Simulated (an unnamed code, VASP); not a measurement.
**Cross-check of Al (Aluminum) between VASP and the unnamed code**

One calculation is typed for both programs; each brings its own data sets. How far apart do they land? The cell is taken from a series of runs on this material, whose earlier steps may have relaxed, scaled, displaced or heated it; both programs get it as it stands.

Calculated with the unnamed code; plane waves, with VASP 6.6.1 beside it; PBEsol.

**1. Starting point**

The structure is cubic, space group Fm-3m (No. 225). Conventional cell: a = 4.050 Å, b = 4.050 Å, c = 4.050 Å, α = 90.00°, β = 90.00°, γ = 90.00°. Al has 12 Al at 2.86 Å nearest.

As a file:

```cif
data_structure
_symmetry_space_group_name_H-M 'Fm-3m'
_symmetry_Int_Tables_number 225
_cell_length_a 4.0496
_cell_length_b 4.0496
_cell_length_c 4.0496
_cell_angle_alpha 90.000
_cell_angle_beta 90.000
_cell_angle_gamma 90.000
_cell_volume 66.41
loop_
_atom_site_label
_atom_site_type_symbol
_atom_site_symmetry_multiplicity
_atom_site_Wyckoff_symbol
_atom_site_fract_x
_atom_site_fract_y
_atom_site_fract_z
_atom_site_occupancy
Al1 Al 4 a 0.00000 0.00000 0.00000 1
```

**2. VASP: elastic constants, PBEsol**

Elastic constants are differences of stresses under small strains, so they test the stress and the mesh.

Lines of VASP's logs that name or quote its potential files are left out.

The input, INCAR:

```
SYSTEM = Al
PREC = Accurate
ENCUT = 500
EDIFF = 1E-08
NELM = 120
ISMEAR = -1
SIGMA = 0.15
LREAL = .FALSE.
ALGO = Normal
GGA = PS
NBANDS = 7
LORBIT = 11
LWAVE = .FALSE.
LCHARG = .FALSE.
ISIF = 3
IBRION = 6
NFREE = 2
POTIM = 0.015
NSW = 1
LASPH = .TRUE.
GGA_COMPAT = .FALSE.
```

The input, POSCAR:

```
Al
1.0
    0.0000000000      2.0248050000      2.0248050000
    2.0248050000      0.0000000000      2.0248050000
    2.0248050000      2.0248050000      0.0000000000
Al
1
Direct
    0.0000000000      0.0000000000      0.0000000000
```

The input, KPOINTS:

```
Automatic mesh
0
Gamma
22 22 22
0 0 0
```

PAW data sets: Al (PBE family, release 64).

The run is started by

```console
> mpirun -np 1 vasp_std
```

Numbers of over 12 decimals in the logs are rounded to 6 here.

What it wrote:

```text
[banner, memory and clock lines left out]
running    1 mpi-ranks, on    1 nodes
 distrk:  each k-point on    1 cores,    1 groups
 distr:  one band on    1 cores,    1 groups

 POSCAR found type information on POSCAR Al
 POSCAR found :  1 types and       1 ions
|                                                                             |
|               ----> ADVICE to this user running VASP <----                  |
|                                                                             |
|     You enforced a specific xc type in the INCAR file but a different       |
|     [... a line on the potential file left out ...]
|     I HOPE YOU KNOW WHAT YOU ARE DOING!                                     |
|                                                                             |

 LDA part: xc-table for (Slater+PW92), standard interpolation
 POSCAR, INCAR and KPOINTS ok, starting setup
 FFT: planning ... GRIDC
 FFT: planning ... GRID_SOFT
 FFT: planning ... GRID
 WAVECAR not read
 entering main loop
       N       E                     dE             d eps       ncg     rms          rms(c)
DAV:   1    -0.269416097247E+01   -0.26942E+01   -0.83681E+02  4662   0.223E+02
DAV:   2    -0.412457071506E+01   -0.14304E+01   -0.13779E+01  6181   0.209E+01
DAV:   3    -0.413363425408E+01   -0.90635E-02   -0.90564E-02  6335   0.185E+00
DAV:   4    -0.413365032052E+01   -0.16066E-04   -0.16067E-04  6958   0.688E-02
DAV:   5    -0.413365034851E+01   -0.27994E-07   -0.26837E-07  6524   0.165E-03    0.138E+00
DAV:   6    -0.411673556249E+01    0.16915E-01   -0.22594E-03  6062   0.226E-01    0.786E-01
DAV:   7    -0.410531759025E+01    0.11418E-01   -0.61693E-03  5838   0.360E-01    0.165E-01
DAV:   8    -0.410530272351E+01    0.14867E-04   -0.22776E-05  7070   0.369E-02    0.782E-03
DAV:   9    -0.410530197153E+01    0.75198E-06   -0.36402E-07  6412   0.299E-03    0.883E-04
DAV:  10    -0.410530167536E+01    0.29616E-06   -0.48964E-09  7077   0.471E-04    0.391E-04
DAV:  11    -0.410530167355E+01    0.18174E-08   -0.35356E-11  4354   0.420E-05
   1 F= -.41053017E+01 E0= -.40907297E+01  d E =-.291440E-01
[... from here on, the cycles between the ionic steps are left out ...]
   2 F= -.41011196E+01 E0= -.40862941E+01  d E =-.296510E-01
   3 F= -.41068190E+01 E0= -.40923405E+01  d E =-.289570E-01
   4 F= -.41011196E+01 E0= -.40862941E+01  d E =-.296510E-01
   5 F= -.41068190E+01 E0= -.40923405E+01  d E =-.289570E-01
   6 F= -.41011196E+01 E0= -.40862941E+01  d E =-.296510E-01
   7 F= -.41068190E+01 E0= -.40923405E+01  d E =-.289570E-01
   8 F= -.41048723E+01 E0= -.40902733E+01  d E =-.291980E-01
   9 F= -.41048723E+01 E0= -.40902733E+01  d E =-.291980E-01
  10 F= -.41048723E+01 E0= -.40902733E+01  d E =-.291980E-01
  11 F= -.41048723E+01 E0= -.40902733E+01  d E =-.291980E-01
  12 F= -.41048723E+01 E0= -.40902733E+01  d E =-.291980E-01
  13 F= -.41048723E+01 E0= -.40902733E+01  d E =-.291980E-01
  14 F= -.41053017E+01 E0= -.40907297E+01  d E =-.291440E-01
 Finite differences progress:
  Degree of freedom:   7/  7
  Displacement:        1/  2
  Total:              13/ 14
 bond charge predicted
       N       E                     dE             d eps       ncg     rms          rms(c)
DAV:   1    -0.410529415317E+01    0.75313E-05   -0.58257E-02  4865   0.154E+00    0.482E-02
DAV:   2    -0.410531528322E+01   -0.21130E-04   -0.39377E-04  6881   0.142E-01    0.304E-02
DAV:   3    -0.410530165856E+01    0.13625E-04   -0.24286E-05  5579   0.203E-02    0.118E-03
DAV:   4    -0.410530167548E+01   -0.16922E-07   -0.34472E-07  6342   0.401E-03    0.751E-04
DAV:   5    -0.410530168562E+01   -0.10142E-07   -0.30157E-08  6755   0.686E-04    0.219E-05
DAV:   6    -0.410530168569E+01   -0.69818E-10   -0.27266E-10  4312   0.113E-04
  15 F= -.41053017E+01 E0= -.40907297E+01  d E =-.291440E-01
 Finite differences progress:
  Degree of freedom:   7/  7
  Displacement:        2/  2
  Total:              14/ 14
```

OUTCAR, selected parts (step 2):

```text
ion  position               nearest neighbor table
   1  0.000  0.000  0.000-

  LATTYP: Found a face centered cubic cell.
 ALAT       =     4.0496100000

 Subroutine GETGRP returns: Found 48 space group operations
 (whereof 48 operations were pure point group operations)

The static configuration has the point symmetry O_h .

 Found    328 irreducible k-points:

   k-points           NKPTS =    328   k-points in BZ     NKDIM =    328   number of bands    NBANDS=      7

   dimension x,y,z NGX =    24 NGY =   24 NGZ =   24
   dimension x,y,z NGXF=    48 NGYF=   48 NGZF=   48

   ENCUT  =  500.0 eV  36.75 Ry    6.06 a.u.   5.22  5.22  5.22*2*pi/ulx,y,z

   NELECT =       3.0000    total number of electrons

 k-points in reciprocal lattice and weights: Automatic mesh
   0.00000000  0.00000000  0.00000000       0.000
   0.04545455  0.00000000  0.00000000       0.001
   0.09090909  0.00000000  0.00000000       0.001
   0.13636364  0.00000000  0.00000000       0.001
   0.18181818  0.00000000  0.00000000       0.001
   0.22727273  0.00000000  0.00000000       0.001
   0.27272727  0.00000000  0.00000000       0.001
   0.31818182  0.00000000  0.00000000       0.001
   0.36363636  0.00000000  0.00000000       0.001
[...]
-0.27272727  0.45454545  0.22727273       0.002
  -0.27272727  0.50000000  0.22727273       0.001

 average (electrostatic) potential at core
       1 -72.3912

 E-fermi :   7.8745

 k-point     1 :       0.0000    0.0000    0.0000
  band No.  band energies     occupation
      1      -3.2016      2.00000
      2      20.4465      0.00000
      3      20.4465      0.00000
      4      20.4465      0.00000
      5      21.8910      0.00000
      6      21.8910      0.00000
    ...

 k-point     2 :       0.0455    0.0000    0.0000
  band No.  band energies     occupation
      1      -3.1457      2.00000
      2      19.3098      0.00000
      3      20.2177      0.00000
      4      20.2177      0.00000
      5      22.2069      0.00000
      6      22.2069      0.00000
    ...

 k-point     3 :       0.0909    0.0000    0.0000
  band No.  band energies     occupation
      1      -2.9780      2.00000
      2      17.5344      0.00000
      3      19.8003      0.00000
      4      19.8003      0.00000
      5      22.5781      0.00000
      6      22.8745      0.00000
    ...

  Total       -0.1928343     -0.1928343     -0.1928343      0.0000000     -0.0000000      0.0000000
  in kB      -18.6086697    -18.6086697    -18.6086697      0.0000000     -0.0000000      0.0000000
  external PRESSURE =     -18.6086697 kB  Pullay stress =       0.0000000 kB

  energy-cutoff  :      500.00
  volume of cell :       16.60
      direct lattice vectors                 reciprocal lattice vectors
     0.000000000  2.024805000  2.024805000    -0.246937359  0.246937359  0.246937359
     2.024805000  0.000000000  2.024805000     0.246937359 -0.246937359  0.246937359
     2.024805000  2.024805000  0.000000000     0.246937359  0.246937359 -0.246937359

 POSITION                                       TOTAL-FORCE (eV/Angst)
 -----------------------------------------------------------------------------------
     -0.01500      0.00000      0.00000         0.000000      0.000000     -0.000000
 -----------------------------------------------------------------------------------
    total drift:                                0.000000      0.000000      0.000000

  FREE ENERGIE OF THE ION-ELECTRON SYSTEM (eV)
  ---------------------------------------------------
  free  energy   TOTEN  =        -4.1053016857 eV

  energy  without entropy=       -4.0761576981  energy(sigma->0) =       -4.09072969

  SYMMETRIZED ELASTIC MODULI (kBar)
 Direction    XX          YY          ZZ          XY          YZ          ZX
 --------------------------------------------------------------------------------
 XX        1153.0794    555.0998    555.0998     -0.0000      0.0000     -0.0000
 YY         555.0998   1153.0794    555.0998     -0.0000      0.0000     -0.0000
 ZZ         555.0998    555.0998   1153.0794     -0.0000      0.0000      0.0000
 XY          -0.0000     -0.0000     -0.0000    367.2826      0.0000     -0.0000
 YZ           0.0000      0.0000      0.0000      0.0000    367.2826      0.0000
 ZX          -0.0000     -0.0000      0.0000     -0.0000      0.0000    367.2826
 --------------------------------------------------------------------------------

 Eigenvectors and eigenvalues of the dynamical matrix
 ----------------------------------------------------

   1 f/i=    0.000000 THz     0.000000 2PiTHz    0.000000 cm-1     0.000000 meV
             X         Y         Z           dx          dy          dz
      0.000000  0.000000  0.000000     0.427589    0.903973    0.000000

   2 f/i=    0.000000 THz     0.000000 2PiTHz    0.000000 cm-1     0.000000 meV
             X         Y         Z           dx          dy          dz
      0.000000  0.000000  0.000000     0.000000    0.000000    1.000000

   3 f/i=    0.000000 THz     0.000000 2PiTHz    0.000000 cm-1     0.000000 meV
             X         Y         Z           dx          dy          dz
      0.000000  0.000000  0.000000    -0.903973    0.427589    0.000000

 ELASTIC MODULI CONTR FROM IONIC RELAXATION (kBar)
 Direction    XX          YY          ZZ          XY          YZ          ZX
 --------------------------------------------------------------------------------
 XX           0.0000      0.0000      0.0000      0.0000      0.0000      0.0000
 YY           0.0000      0.0000      0.0000      0.0000      0.0000      0.0000
 ZZ           0.0000      0.0000      0.0000      0.0000      0.0000      0.0000
 XY           0.0000      0.0000      0.0000      0.0000      0.0000      0.0000
 YZ           0.0000      0.0000      0.0000      0.0000      0.0000      0.0000
 ZX           0.0000      0.0000      0.0000      0.0000      0.0000      0.0000
 --------------------------------------------------------------------------------

 TOTAL ELASTIC MODULI (kBar)
 Direction    XX          YY          ZZ          XY          YZ          ZX
 --------------------------------------------------------------------------------
 XX        1153.0794    555.0998    555.0998     -0.0000      0.0000     -0.0000
 YY         555.0998   1153.0794    555.0998     -0.0000      0.0000     -0.0000
 ZZ         555.0998    555.0998   1153.0794     -0.0000      0.0000      0.0000
 XY          -0.0000     -0.0000     -0.0000    367.2826      0.0000     -0.0000
 YZ           0.0000      0.0000      0.0000      0.0000    367.2826      0.0000
 ZX          -0.0000     -0.0000      0.0000     -0.0000      0.0000    367.2826
 --------------------------------------------------------------------------------

 total charge
# of ion       s       p       d       tot
------------------------------------------
    1        0.430   0.337   0.000   0.767

[... 3 further parts left out ...]
```

CONTCAR:

```
Al
   1.00000000000000
     0.0000000000000000    2.0248050000000002    2.0248050000000002
     2.0248050000000002    0.0000000000000000    2.0248050000000002
     2.0248050000000002    2.0248050000000002    0.0000000000000000
  Al
     1
Direct
     0.0037040603910006   -0.0037040603910006   -0.0037040603910006
```

Levels, forces or a CONTCAR printed for this step are those of its last displaced cell, not of the structure at rest.

[end of part 1 of 2]

[Lines on the potential files, build, host, timing and source positions are cut from VASP's logs without a mark.]

[Logs are printed without paths, hosts, clocks, repeated set-up lines and the standing remarks that a program may print on its own settings, such as how far it seeks lower states.]

[Hosts, paths, dates, database ids (printed as entryN), source tags and the programs' standing remarks are cut or masked in the printed files.]

[VASP runs that did not converge can be left out without a line of their own.]
